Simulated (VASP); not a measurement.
# CdSe (I-4m2) in VASP: single point with r2SCAN

Aim: the single point of CdSe with r2SCAN.

Everything below comes from runs of VASP 6.6.1. Logs are shortened: lines on timing, memory, paths and dates and some standing lists are left out, and cuts for length are marked.

## Step 1: The cell of the first run

Symmetry: I-4m2, No. 119, tetragonal system. The conventional cell has a = 4.402 Å, b = 4.402 Å, c = 5.998 Å, α = 90.00°, β = 90.00°, γ = 90.00°. Cd (site symmetry -4m2) has 4 Se at 2.66 Å within 3.5 Å. Within 3.5 Å of Se (site symmetry -4m2) lie 4 Cd at 2.66 Å.

## Step 2: Single point, r2SCAN (biaxial strain +0.015, free axes at [-0.02218])

POSCAR reads:

```
CdSe
1.0
    0.0000000000      3.1129840814      2.9989502845
    3.1129840814      0.0000000000      2.9989502845
    3.1129840814      3.1129840814      0.0000000000
Cd Se
1 1
Direct
    0.0000000000      0.0000000000      0.0000000000
    0.2500000000      0.2500000000      0.2500000000
```

INCAR.step1 reads:

```
SYSTEM = CdSe
PREC     = Accurate       ! precision mode
ENCUT    = 520            ! plane-wave cutoff, eV
ISMEAR   = 0              ! smearing method
SIGMA    = 0.02           ! smearing width, eV
LREAL    = .False.        ! projectors in reciprocal space
LASPH    = .True.         ! aspherical terms in the spheres
NELM     = 80             ! most SCF steps
NBANDS   = 16             ! bands
GGA      = PE             ! functional
ALGO     = Normal         ! electronic algorithm
EDIFF    = 1E-4           ! SCF threshold, eV
LWAVE    = .True.         ! write WAVECAR
LCHARG   = .False.        ! write CHGCAR
```

INCAR.step2 reads:

```
SYSTEM = CdSe
PREC     = Accurate       ! precision mode
ENCUT    = 520            ! plane-wave cutoff, eV
EDIFF    = 1E-7           ! SCF threshold, eV
ISMEAR   = 0              ! smearing method
SIGMA    = 0.02           ! smearing width, eV
LREAL    = .False.        ! projectors in reciprocal space
LASPH    = .True.         ! aspherical terms in the spheres
NELM     = 80             ! most SCF steps
ALGO     = Normal         ! electronic algorithm
ISIF     = 2              ! what is computed and relaxed
LWAVE    = .False.        ! write WAVECAR
LCHARG   = .False.        ! write CHGCAR
METAGGA  = R2SCAN         ! meta-GGA
LMIXTAU  = .True.       
NBANDS   = 16             ! bands
ISTART   = 1
```

KPOINTS reads:

```
Automatic mesh
0
Gamma
  6 6 6
  0 0 0
```

Potentials or basis: VASP PAW PBE potentials, release 64 (Cd, Se).

Run with:

```
$ cat potpaw_PBE.64/Cd/POTCAR potpaw_PBE.64/Se/POTCAR > POTCAR
$ cp INCAR.step1 INCAR
$ mpirun -np 1 vasp_std > vasp.out
$ cp INCAR.step2 INCAR
$ mpirun -np 1 vasp_std > vasp.out
```

OUTCAR:

```text
SYSTEM = CdSe
   PREC = Accurate
   ENCUT = 520
   EDIFF = 1E-7
   ISMEAR = 0
   LREAL = .False.
   LASPH = .True.
   NELM = 80
   ISIF = 2
   METAGGA = R2SCAN
   ISTART = 1

 ion  position               nearest neighbor table
   1  0.000  0.000  0.000-   2 2.66   2 2.66   2 2.66   2 2.66
   2  0.250  0.250  0.250-   1 2.66   1 2.66   1 2.66   1 2.66

  LATTYP: Found a body centered tetragonal cell.
 ALAT       =     4.4024243074
 C/A-ratio  =     1.3624085618

  Lattice vectors:

 A1 = (   0.0000000000,  -3.1129840814,  -2.9989502845)
 A2 = (   0.0000000000,   3.1129840814,  -2.9989502845)
 A3 = (   3.1129840814,   0.0000000000,   2.9989502845)

Analysis of symmetry for initial positions (statically):
=====================================================================
 Subroutine PRICEL returns:
 Original cell was already a primitive cell.

 Routine SETGRP: Setting up the symmetry group for a
 body centered tetragonal supercell.

 Subroutine GETGRP returns: Found  8 space group operations
 (whereof  8 operations were pure point group operations)
 out of a pool of 16 trial point group operations.

The static configuration has the point symmetry D_2d.

Analysis of symmetry for dynamics (positions and initial velocities):
=====================================================================
 Subroutine PRICEL returns:
 Original cell was already a primitive cell.

 Routine SETGRP: Setting up the symmetry group for a
 body centered tetragonal supercell.

 Subroutine GETGRP returns: Found  8 space group operations
 (whereof  8 operations were pure point group operations)
 out of a pool of 16 trial point group operations.

The dynamic configuration has the point symmetry D_2d.

 Subroutine INISYM returns: Found  8 space group operations
 (whereof  8 operations are pure point group operations),
 and found     1 'primitive' translations

----------------------------------------------------------------------------------------

                                     Primitive cell

  volume of cell :      58.1237

  direct lattice vectors                    reciprocal lattice vectors
     0.000000000  3.112984081  2.998950284    -0.160617590  0.160617590  0.166725005
     3.112984081  0.000000000  2.998950284     0.160617590 -0.160617590  0.166725005
     3.112984081  3.112984081  0.000000000     0.160617590  0.160617590 -0.166725005

  length of vectors
     4.322542388  4.322542388  4.402424307     0.281768074  0.281768074  0.281768074
[... 75 lines left out ...]
   ISPIN  =      1    spin polarized calculation?
   LNONCOLLINEAR =      F non collinear calculations
   LSORBIT =      F    spin-orbit coupling
   LASPH  =      T    aspherical Exc in radial PAW
   ENCUT  =  520.0 eV  38.22 Ry    6.18 a.u.   8.04  8.04  8.19*2*pi/ulx,y,z
   NELM   =     80;   NELMIN=  2; NELMDL=  0     # of ELM steps
   EDIFF  = 0.1E-06   stopping-criterion for ELM
   LREAL  =      F    real-space projection
   EDIFFG = 0.1E-05   stopping-criterion for IOM
   NSW    =      0    number of steps for IOM
   IBRION =     -1    ionic relax: 0-MD 1-quasi-New 2-CG
   NFREE  =      0    steps in history (QN), initial steepest desc. (CG)
   ISIF   =      2    stress and relaxation
   ISYM   =      2    0-nonsym 1-usesym 2-fastsym
   POTIM  = 0.5000    time-step for ionic-motion
   TEBEG  =    0.0;   TEEND  =   0.0 temperature during run
   PSTRESS=    0.0 pullay stress
   NELECT =      18.0000    total number of electrons
   NUPDOWN=      -1.0000    fix difference up-down
   EMIN   =  10.00;   EMAX   =-10.00  energy-range for DOS
   EFERMI =   0.00;   METHOD = LEGACY
   ISMEAR =     0;   SIGMA  =   0.02  broadening in eV -4-tet -1-fermi 0-gaus
   EFERMI_NEDOS =   21; number of points for ismear=-14 and -15
   IALGO  =     38    algorithm
   IMIX   =      4    mixing-type and parameters
     AMIX     =   0.40;   BMIX     =  1.00
     AMIX_MAG =   1.60;   BMIX_MAG =  1.00
  volume/ion in A,a.u.               =      29.06       196.12
  Fermi-wavevector in a.u.,A,eV,Ry     =   1.107596  2.093053 16.691199  1.226769
  Thomas-Fermi vector in A             =   2.244112
   LORBIT       =      0    0 simple, 1 ext, 2 COOP (PROOUT), +10 PAW based schemes
   METAGGA = R2SCAN    functional components
   LHFCALC =     F    Hartree Fock is set to
   AEXX    =    0.0000 exact exchange contribution
   IVDW    =     0    specifies the selected vdW correction
   LEPSILON=     F    determine dielectric tensor
   LRPA    =     F    only Hartree local field effects (RPA)
 non-spin polarized calculation
 Gauss-broadening in eV      SIGMA  =   0.02
  energy-cutoff  :      520.00
  volume of cell :       58.12
 maximum number of plane-waves:      1583
   NGX = 17   NGY = 17   NGZ = 17

 number of electron      18.0000003 magnetization

 Free energy of the ion-electron system (eV)
  ---------------------------------------------------
  ext. energy  EPLUGINS =         0.00000000
  ---------------------------------------------------
  free energy    TOTEN  =       -35.91032377 eV

  energy without entropy =      -35.91032377  energy(sigma->0) =      -35.91032377

 E-fermi :   0.6023     XC(G=0):  -9.2720

 val. band max:        0.4601529206   @ k =   0.0000   0.0000   0.0000
 cond. band min:       1.3967754578   @ k =   0.0000   0.0000   0.0000
 fundamental gap:      0.9366225371
 Fermi energy:         0.6023267613

 k-point     1 :       0.0000    0.0000    0.0000
  band No.  band energies     occupation
      1     -12.4419      2.00000
      2      -7.6798      2.00000
      3      -7.6798      2.00000
      4      -7.6641      2.00000
      5      -7.3143      2.00000
      6      -7.3079      2.00000
[... 433 lines left out ...]
      3      -7.4592      2.00000
      4      -7.3985      2.00000
      5      -7.2733      2.00000
      6      -6.9961      2.00000
[... 8 lines left out ...]
     15      13.3703      0.00000
     16      14.1620      0.00000

 [... further k-points ...]
[... 5 lines left out ...]
  --------------------------------------------------------------------------------------
  -------------------------------------------------------------------------------------
  Total       -0.1348260     -0.1348260      0.0808030      0.0000000      0.0000000      0.0000000
  in kB       -3.7164738     -3.7164738      2.2273312      0.0000000      0.0000000      0.0000000
  external PRESSURE =      -1.7352055 kB  Pullay stress =       0.0000000 kB

 VOLUME and BASIS-vectors are now :
 -----------------------------------------------------------------------------
  energy-cutoff  :      520.00
  volume of cell :       58.12
      direct lattice vectors                 reciprocal lattice vectors
     0.000000000  3.112984081  2.998950284    -0.160617590  0.160617590  0.166725005
     3.112984081  0.000000000  2.998950284     0.160617590 -0.160617590  0.166725005
     3.112984081  3.112984081  0.000000000     0.160617590  0.160617590 -0.166725005

 POSITION                                       TOTAL-FORCE (eV/Angst)
 -----------------------------------------------------------------------------------
      0.00000      0.00000      0.00000         0.000000      0.000000      0.000000
      1.55649      1.55649      1.49948        -0.000000     -0.000000     -0.000000
 -----------------------------------------------------------------------------------
    total drift:                               -0.000026     -0.000026      0.000017

  FREE ENERGIE OF THE ION-ELECTRON SYSTEM (eV)
  ---------------------------------------------------
  free  energy   TOTEN  =       -35.9103237705 eV

  energy  without entropy=      -35.9103237705  energy(sigma->0) =      -35.91032377
```

Run time: 1.7 min. Hardware: 1 thread of Intel Xeon Platinum 8488C (Sapphire Rapids), shared host; peak memory 0.2 GiB.

What came out:

* Free energy: -35.9103 eV
* Pressure: -0.2 GPa
* Band gap on the k mesh: 0.94 eV

Caveat: the cell differs from its parent crystal (biaxial strain +0.015, free axes at [-0.02218]); the PAW data sets were made with another functional, which shifts forces and pressure a little.
